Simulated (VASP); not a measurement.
# ZrSeS in VASP: further runs

Runs on ZrSeS. Level: PBE+D3(BJ). Tasks: single point.

All numbers are computed with VASP 6.6.1; they aren't measurements. Logs are shortened: lines on timing, memory, paths and dates and some standing lists are left out, and cuts for length are marked.

**1. The cell of the first run**

The cell holds a slab with vacuum, 3 atoms: a = 3.799 Å, b = 3.799 Å, c = 32.106 Å, α = 90.00°, β = 90.00°, γ = 120.00°.

**2. Single point, PBE+D3(BJ)**

INCAR

```
SYSTEM = ZrSeS
PREC     = Accurate       ! precision mode
ENCUT    = 400            ! plane-wave cutoff, eV
EDIFF    = 1E-6           ! SCF threshold, eV
ISMEAR   = 0              ! smearing method
SIGMA    = 0.02           ! smearing width, eV
LREAL    = .FALSE.        ! projectors in reciprocal space
LASPH    = .TRUE.         ! aspherical terms in the spheres
NELM     = 120            ! most SCF steps
ALGO     = Normal         ! electronic algorithm
ISIF     = 2              ! what is computed and relaxed
LWAVE    = .FALSE.        ! write WAVECAR
LCHARG   = .FALSE.        ! write CHGCAR
LDIPOL   = .TRUE.       
IDIPOL   = 3            
DIPOL    = 0.5 0.5 0.501
GGA      = PE             ! functional
IVDW     = 12             ! dispersion correction
NBANDS   = 19             ! bands
GGA_COMPAT= .FALSE.      
NELMDL   = -8
```

KPOINTS

```
Automatic mesh
0
G
  12 12 1
  0 0 0
```

POSCAR

```
ZrSeS
1.0
    3.7990000000      0.0000000000      0.0000000000
   -1.8995000000      3.2900305090      0.0000000000
    0.0000000000      0.0000000000     32.1059203478
Se Zr S
1 1 1
Direct
    0.3333333333      0.6666666667      0.4574122332
    0.6666666667      0.3333333333      0.5034156150
    0.0000000000      0.0000000000      0.5425055733
```

Potentials or basis: VASP PAW PBE potentials, release 64 (Se, Zr_sv, S).

The run is started by

```bash
$ cat potpaw_PBE.64/Se/POTCAR potpaw_PBE.64/Zr_sv/POTCAR potpaw_PBE.64/S/POTCAR > POTCAR
$ mpirun -np 1 vasp_std > vasp.out
```

OUTCAR:

```text
SYSTEM = ZrSeS
   PREC = Accurate
   ENCUT = 400
   EDIFF = 1E-6
   ISMEAR = 0
   LREAL = .FALSE.
   LASPH = .TRUE.
   NELM = 120
   ISIF = 2
   GGA = PE
   IVDW = 12
   NELMDL = -8
 IVDW          = 12

 ion  position               nearest neighbor table
   1  0.333  0.667  0.457-   2 2.64   2 2.64   2 2.64
   2  0.667  0.333  0.503-   3 2.53   3 2.53   3 2.53   1 2.64   1 2.64   1 2.64
   3  0.000  0.000  0.543-   2 2.53   2 2.53   2 2.53

  LATTYP: Found a hexagonal cell.
 ALAT       =     3.7990000000
 C/A-ratio  =     8.4511503943

  Lattice vectors:

 A1 = (   3.7990000000,   0.0000000000,   0.0000000000)
 A2 = (  -1.8995000000,   3.2900305090,   0.0000000000)
 A3 = (   0.0000000000,   0.0000000000,  32.1059203478)

Analysis of symmetry for initial positions (statically):
=====================================================================
 Subroutine PRICEL returns:
 Original cell was already a primitive cell.

 Routine SETGRP: Setting up the symmetry group for a
 hexagonal supercell.

 Subroutine GETGRP returns: Found  6 space group operations
 (whereof  6 operations were pure point group operations)
 out of a pool of 24 trial point group operations.

The static configuration has the point symmetry C_3v.

Analysis of symmetry for dynamics (positions and initial velocities):
=====================================================================
 Subroutine PRICEL returns:
 Original cell was already a primitive cell.

 Routine SETGRP: Setting up the symmetry group for a
 hexagonal supercell.

 Subroutine GETGRP returns: Found  6 space group operations
 (whereof  6 operations were pure point group operations)
 out of a pool of 24 trial point group operations.

The dynamic configuration has the point symmetry C_3v.

 Subroutine INISYM returns: Found  6 space group operations
 (whereof  6 operations are pure point group operations),
 and found     1 'primitive' translations

----------------------------------------------------------------------------------------

                                     Primitive cell

  volume of cell :     401.2863

  direct lattice vectors                    reciprocal lattice vectors
     3.799000000  0.000000000  0.000000000     0.263227165  0.151974275  0.000000000
    -1.899500000  3.290030509  0.000000000     0.000000000  0.303948549  0.000000000
     0.000000000  0.000000000 32.105920348     0.000000000  0.000000000  0.031146903

  length of vectors
[... 83 lines left out ...]
   NFREE  =      0    steps in history (QN), initial steepest desc. (CG)
   ISIF   =      2    stress and relaxation
   ISYM   =      2    0-nonsym 1-usesym 2-fastsym
   POTIM  = 0.5000    time-step for ionic-motion
   TEBEG  =    0.0;   TEEND  =   0.0 temperature during run
   PSTRESS=    0.0 pullay stress
   NELECT =      24.0000    total number of electrons
   NUPDOWN=      -1.0000    fix difference up-down
   EMIN   =  10.00;   EMAX   =-10.00  energy-range for DOS
   EFERMI =   0.00;   METHOD = LEGACY
   ISMEAR =     0;   SIGMA  =   0.02  broadening in eV -4-tet -1-fermi 0-gaus
   EFERMI_NEDOS =   21; number of points for ismear=-14 and -15
   IALGO  =     38    algorithm
   IMIX   =      4    mixing-type and parameters
     AMIX     =   0.40;   BMIX     =  1.00
     AMIX_MAG =   1.60;   BMIX_MAG =  1.00
  volume/ion in A,a.u.               =     133.76       902.67
  Fermi-wavevector in a.u.,A,eV,Ry     =   0.640217  1.209835  5.576724  0.409878
  Thomas-Fermi vector in A             =   1.706151
   LORBIT       =      0    0 simple, 1 ext, 2 COOP (PROOUT), +10 PAW based schemes
   GGA     = PE    functional components
   LHFCALC =     F    Hartree Fock is set to
   AEXX    =    0.0000 exact exchange contribution
   IVDW    =    12    specifies the selected vdW correction
   LEPSILON=     F    determine dielectric tensor
   LRPA    =     F    only Hartree local field effects (RPA)
 non-spin polarized calculation
 Gauss-broadening in eV      SIGMA  =   0.02
  energy-cutoff  :      400.00
  volume of cell :      401.29
 maximum number of plane-waves:      7338
 NGX is ok and might be reduce to    28
   NGX = 13   NGY = 13   NGZ =105

 dipolmoment           0.000000      0.000000      0.000001 electrons x Angstroem

 number of electron      24.0000001 magnetization

 dipolmoment           0.000000      0.000000     -0.007268 electrons x Angstroem

 Free energy of the ion-electron system (eV)
  ---------------------------------------------------
  ext. energy  EPLUGINS =         0.00000000
  ---------------------------------------------------
  free energy    TOTEN  =       -20.35226383 eV

  energy without entropy =      -20.35226383  energy(sigma->0) =      -20.35226383

 E-fermi :  -3.9522     XC(G=0):  -2.0315

 val. band max:       -4.1905962498   @ k =   0.0000   0.0000   0.0000
 cond. band min:      -2.9115148299   @ k =   0.5000   0.0000   0.0000
 fundamental gap:      1.2790814200
 Fermi energy:        -3.9522340881

 k-point     1 :       0.0000    0.0000    0.0000
  band No.  band energies     occupation
      1     -53.2282      2.00000
      2     -31.3135      2.00000
      3     -31.1857      2.00000
      4     -31.1857      2.00000
      5     -16.9737      2.00000
      6     -15.6624      2.00000
[... 395 lines left out ...]
      6     -15.7471      2.00000
[... 11 lines left out ...]
     18       4.1969      0.00000
     19       4.2980      0.00000

------------------------ aborting loop because EDIFF is reached ----------------------------------------

 vacuum level on the upper side and lower side of the slab       (xc-potential included)        -0.058         0.046

 Edisp (eV)   -0.75871

 E8    (eV) :    -0.3548

  FORCE on cell =-STRESS in cart. coord.  units (eV):
  Direction    XX          YY          ZZ          XY          YZ          ZX
  --------------------------------------------------------------------------------------
  -------------------------------------------------------------------------------------
  Total       0.70935     0.70935     3.21868    -0.00000     0.00000     0.00000
  in kB       2.83214     2.83214    12.85091    -0.00000     0.00000     0.00000
  external pressure =        6.17 kB  Pullay stress =        0.00 kB

 VOLUME and BASIS-vectors are now :
 -----------------------------------------------------------------------------
  energy-cutoff  :      400.00
  volume of cell :      401.29
      direct lattice vectors                 reciprocal lattice vectors
     3.799000000  0.000000000  0.000000000     0.263227165  0.151974275  0.000000000
    -1.899500000  3.290030509  0.000000000     0.000000000  0.303948549  0.000000000
     0.000000000  0.000000000 32.105920348     0.000000000  0.000000000  0.031146903

 POSITION                                       TOTAL-FORCE (eV/Angst)
 -----------------------------------------------------------------------------------
     -0.00000      2.19335     14.68564         0.000000      0.000000     -1.335209
      1.89950      1.09668     16.16262        -0.000000      0.000000      0.304494
      0.00000      0.00000     17.41764         0.000000      0.000000      1.030715
 -----------------------------------------------------------------------------------
    total drift:                               -0.000000      0.000000      0.000358

  FREE ENERGIE OF THE ION-ELECTRON SYSTEM (eV)
  ---------------------------------------------------
  free  energy   TOTEN  =       -21.1109712766 eV

  energy  without entropy=      -21.1109712766  energy(sigma->0) =      -21.11097128

 vacuum level on the upper side and lower side of the slab         1.810         1.915
```

Run time: 7.2 min. Hardware: 1 thread of Intel Xeon 8259CL, shared host; peak memory 0.45 GiB.

What came out:

```
Free energy                : -21.1110 eV
Largest force              : 1.335 eV/Å
Band gap on the k mesh     : 1.28 eV (least direct gap 1.35 eV)
Dispersion energy per atom : -0.253 eV
```

Forces on the atoms (eV/Å):
```
Se   0.000  0.000 -1.335
Zr   0.000  0.000  0.304
S    0.000  0.000  1.031
```

**3. Single point, PBE+D3(BJ)**

INCAR

```
PREC = Accurate
ENCUT = 400
EDIFF = 1E-6
ISMEAR = 0
SIGMA = 0.02
LREAL = False
LASPH = True
NELM = 120
ALGO = Normal
ISIF = 2
LWAVE = False
LCHARG = False
LDIPOL = True
IDIPOL = 3
DIPOL = 0.5 0.5 0.501
GGA = PE
IVDW = 12
NBANDS = 19
GGA_COMPAT = False
NELMDL = -8
```

KPOINTS

```
regular mesh
0
Gamma
  12 12 1
```

POSCAR

```
ZrSeS
1.0
    3.7990000000      0.0000000000      0.0000000000
   -1.8995000000      3.2900305090      0.0000000000
    0.0000000000      0.0000000000     32.1059203478
Se Zr S
1 1 1
Direct
    0.3333333333      0.6666666667      0.4541262348
    0.6666666667      0.3333333333      0.5036825865
    0.0000000000      0.0000000000      0.5457915716
```

Potentials or basis: VASP PAW PBE potentials, release 64 (Se, Zr_sv, S).

The run is started by

```bash
$ cat potpaw_PBE.64/Se/POTCAR potpaw_PBE.64/Zr_sv/POTCAR potpaw_PBE.64/S/POTCAR > POTCAR
$ mpirun -np 1 vasp_std > vasp.out
```

Wall time 9.6 min (1 thread of Intel Xeon 8259CL, shared host); peak memory 0.45 GiB.

The run converged. Its results:

```yaml
Free_energy: -21.2453 eV
Largest_force: 0.148 eV/Å
Band_gap_on_the_k_mesh: 0.96 eV (least direct gap 1.32 eV)
Dispersion_energy_per_atom: -0.248 eV
```

Forces on the atoms (eV/Å):
```
Se   0.000  0.000 -0.148
Zr   0.000  0.000  0.119
S    0.000  0.000  0.028
```

Levels at points of the mesh, in eV from the valence-band top:
| k point | band 8 | band 9 | band 10 | band 11 | band 12 | band 13 | band 14 | band 15 | band 16 | band 17 |
| --- | --- | --- | --- | --- | --- | --- | --- | --- | --- | --- |
| (0.00, 0.00, 0.00) | -2.84 | -2.84 | -0.89 | 0.00 | 0.00 | 1.32 | 1.32 | 2.26 | 4.89 | 4.89 |
| (0.50, 0.00, 0.00) | -2.90 | -2.58 | -2.28 | -1.26 | -1.02 | 0.96 | 2.77 | 2.98 | 5.09 | 5.48 |

[end of part 1 of 2]
